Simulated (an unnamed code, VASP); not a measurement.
# NaH: VASP beside the unnamed code, part 2 of 2

One calculation is typed for both programs; each brings its own data sets and cutoff. How far apart do they land?  The cell comes out of the VASP series on this material, whose earlier steps may have relaxed, scaled or displaced it; both programs get it as it stands.

VASP 6.6.1 and the unnamed code.

So far. Step 4 (Differences): The walks stopped with 0.01 GPa left in the unnamed code and -0.07 GPa in VASP; each walk ends within a tolerance, so the volume difference is uncertain by about these residues over the bulk modulus, most in soft cells.

**5. VASP: relaxation of cell and atoms, HSE06**

Level of this step: HSE06; plane waves and PAW (Na_pv, H) (VASP).

The relaxed volume is the usual yardstick between codes: its relative difference is about their pressure difference at one cell divided by the bulk modulus. The cell compared in this pair holds 27.63 Å³, against 25.67 Å³ for the pair before.

File INCAR:

```
SYSTEM = NaH
PREC = Accurate
ENCUT = 450
EDIFF = 1E-06
NELM = 100
ISMEAR = 0
SIGMA = 0.03
LREAL = .FALSE.
ALGO = Normal
LHFCALC = .TRUE.
AEXX = 0.25
GGA = PE
HFSCREEN = 0.2
LASPH = .TRUE.
NBANDS = 10
PRECFOCK = Fast
LORBIT = 11
LWAVE = .FALSE.
LCHARG = .FALSE.
KPAR = 4
IBRION = 2
NSW = 50
ISIF = 3
EDIFFG = -0.006
```

File POSCAR:

```
NaH
1.0
    0.0000000000      2.3994891326      2.3994891326
    2.3994891326      0.0000000000      2.3994891326
    2.3994891326      2.3994891326      0.0000000000
Na H
1 1
Direct
    0.0000000000      0.0000000000      0.0000000000
    0.5000000000      0.5000000000      0.5000000000
```

File KPOINTS:

```
Automatic mesh
0
Gamma
5 5 5
0 0 0
```

The projector-augmented-wave data sets are Na_pv and H (PBE family, release 64).

Run with:

```console
mpirun -np 4 vasp_std
```

Numbers of over 12 decimals in the logs are rounded to 6 here.

Output:

```text
[banner, memory and clock lines left out]
running    4 mpi-ranks, on    1 nodes
[...]
LDA part: xc-table for (Slater+PW92), standard interpolation
 found WAVECAR, reading the header
 POSCAR, INCAR and KPOINTS ok, starting setup
[...]
reading WAVECAR
 the WAVECAR file was read successfully
 initial charge from wavefunction
 entering main loop
       N       E                     dE             d eps       ncg     rms          rms(c)
DAV:   1    -0.577684971493E+01   -0.57768E+01   -0.28644E-01   246   0.505E+00    0.375E-01
DAV:   2    -0.577552955698E+01    0.13202E-02   -0.49636E-03   210   0.107E+00    0.231E-01
DAV:   3    -0.577382925709E+01    0.17003E-02   -0.17711E-03   222   0.631E-01    0.113E-01
DAV:   4    -0.577352681355E+01    0.30244E-03   -0.71229E-04   218   0.282E-01    0.513E-02
[...]
DAV:   8    -0.577352554265E+01   -0.28823E-05   -0.11654E-06   198   0.816E-03    0.631E-03
DAV:   9    -0.577352685154E+01   -0.13089E-05   -0.33474E-07   122   0.407E-03    0.413E-03
DAV:  10    -0.577352743482E+01   -0.58328E-06   -0.14826E-07   108   0.261E-03
   1 F= -.57735274E+01 E0= -.57735274E+01  d E =-.577353E+01
[...]
N       E                     dE             d eps       ncg     rms          rms(c)
DAV:   1    -0.577360245673E+01   -0.75605E-04   -0.20432E-03   216   0.830E-01    0.552E-02
DAV:   2    -0.577356871478E+01    0.33742E-04   -0.10217E-05   242   0.620E-02    0.317E-02
DAV:   3    -0.577355352977E+01    0.15185E-04   -0.12069E-05   204   0.633E-02    0.167E-02
DAV:   4    -0.577354942760E+01    0.41022E-05   -0.22498E-06   154   0.262E-02    0.911E-03
DAV:   5    -0.577354808243E+01    0.13452E-05   -0.31286E-07   106   0.926E-03    0.517E-03
DAV:   6    -0.577354760296E+01    0.47947E-06   -0.58171E-08   100   0.347E-03
   2 F= -.57735476E+01 E0= -.57735476E+01  d E =-.201681E-04
 trial-energy change:   -0.000020  1 .order   -0.000016   -0.000025   -0.000008
 step:   1.4340(harm=  1.4340)  dis= 0.00000  next Energy=    -5.773545 (dE=-0.179E-04)
 reached required accuracy - stopping structural energy minimisation
```

OUTCAR, selected parts (step 5):

```text
  Total       -0.0056263     -0.0056263     -0.0056263     -0.0000000      0.0000000     -0.0000000
  in kB       -0.3266875     -0.3266875     -0.3266875     -0.0000000      0.0000000     -0.0000000
  external PRESSURE =      -0.3266875 kB  Pullay stress =       0.0000000 kB

 POSITION                                       TOTAL-FORCE (eV/Angst)
 -----------------------------------------------------------------------------------
     -0.00000      2.39841      2.39841         0.000000      0.000000     -0.000000
      2.39841      2.39841      2.39841        -0.000000     -0.000000      0.000000
 -----------------------------------------------------------------------------------
    total drift:                               -0.000000      0.000000     -0.000000

  FREE ENERGIE OF THE ION-ELECTRON SYSTEM (eV)
  ---------------------------------------------------
  free  energy   TOTEN  =        -5.7735476030 eV

  energy  without entropy=       -5.7735476030  energy(sigma->0) =       -5.77354760

[... 1 part as in an earlier step ...]

[... 3 further parts left out ...]
[key lines of the parts left out:]
E-fermi :  -1.6226
```

The k-mesh is coarse for exact exchange; levels may shift by about 0.1 eV on a finer one.

**6. The unnamed code: relaxation of cell and atoms, HSE06**

The same cell, functional, mesh and smearing now go to the unnamed code, which takes its cutoff from its data sets.

The cell comes out of the VASP series on this material, whose earlier steps may have relaxed, scaled or displaced it; both programs get it as it stands.

File input.yaml:

```yaml
crystal:
  lattice:
    - [0.0, 2.3994891326, 2.3994891326]
    - [2.3994891326, 0.0, 2.3994891326]
    - [2.3994891326, 2.3994891326, 0.0]
  atoms:
    - { symbol: Na, position: [0.0, 0.0, 0.0] }
    - { symbol: H, position: [0.5, 0.5, 0.5] }
hamiltonian:
  xc: { exchange: pbe, correlation: pbe, exx: { coeff: 0.25, omega: 0.2 } }
  pseudopotentials: { kind: paw }
kpoints:
  mp_grid: { grid: [5, 5, 5] }
scf:
  occupations: { method: gaussian, width: 0.03 }
relax:
  f_tol: 0.01
  max_steps: 60
  cell: { stress_tol: 0.05 }
output:
  forces: true
  stress: true
  write_density: true
  write_potential: true
  elf: true
  volumetric_format: npy
```

Run with:

```console
dft run input.yaml --threads 4 --pin off --max-ram 9216MiB --backend cpu --events-out ev --progress --plain --runs-dir out
```

Output:

```text
[...]
Crystal: 2 atoms, lattice volume = 27.630 Å³
Basis set: ecut = 420 eV, 537 PW (Γ), exchange–correlation on 48×48×48 points (8 copies of the dense FFT grid, shifted against one another)
Bands: 9, of which v1, the nominal top of the filled ones, is band 5 counted from 1 (4 counted from 0)
Symmetry: 48 space group operations
[...]
k-points: 10 of 125
[...]
guard bands above this table: 2 of the run's 9 bands. The solve was not asked for them (output.publish_guard_bands: true or output.eigenvalues: true publishes all)
--- Relaxed structure (2 steps of the walk, 2 accepted, 1 SCFs on fresh bases) ---
[...]
cell:  # Å, volume = 27.7290 Å³
    - [0, 2.402341, 2.402341]
    - [2.402341, 0, 2.402341]
    - [2.402341, 2.402341, 0]
  atoms:
    - { symbol: Na, position: [0, 0, 0] }
    - { symbol: H, position: [0.5, 0.5, 0.5] }
[key lines of the parts left out:]
Free energy (F): -1502.903947 eV
Fermi energy:    2.923009 eV
P = ⅓ Tr σ = 0.0094 GPa (0.094 kbar)
```

Elapsed: 6.9 s, on 4 threads of Intel Xeon Platinum 8488C (Sapphire Rapids), shared host; peak memory 0.55 GiB.

**7. Side by side**

What differs besides the data sets and the points named for the pairs above, as far as they apply: exact exchange at q = 0 is treated differently, which shows on coarse meshes; VASP keeps PBE cores, the unnamed code makes them for the functional; VASP takes a coarser grid for exact exchange (PRECFOCK = Fast). Total energies have different zeros and are not compared.

Compared:

| quantity | unnamed code | VASP | difference |
| --- | --- | --- | --- |
| volume (Å³) | 27.73 | 27.59 | +0.49 % |
| edge a after relaxation, in the typed setting (Å) | 3.397 | 3.392 | +0.16 % |

The walks stopped with 0.01 GPa left in the unnamed code and -0.03 GPa in VASP; each walk ends within a tolerance, so the volume difference is uncertain by about these residues over the bulk modulus, most in soft cells.

**8. What came out**

```yaml
difference_in_volume_relaxation_of_cell_and_atoms_lda: 0.62 %
difference_in_volume_relaxation_of_cell_and_atoms_hse06: 0.49 %
```

The difference in volume is 0.62 % (relaxation of cell and atoms, LDA), within the 1.2 % picked in this series as the mark of a large difference, as far as the stopping tolerances let one tell. Differences of this kind measure data sets and numerical settings, not the functional's error against experiment.

[Lines on the potential files, build, host, timing and source positions are cut from VASP's logs without a mark.]

[Logs are printed without paths, hosts, clocks, repeated set-up lines and the standing remarks that a program may print on its own settings, such as how far it seeks lower states.]

[Hosts, paths, dates, database ids (printed as entryN), source tags and the programs' standing remarks are cut or masked in the printed files.]
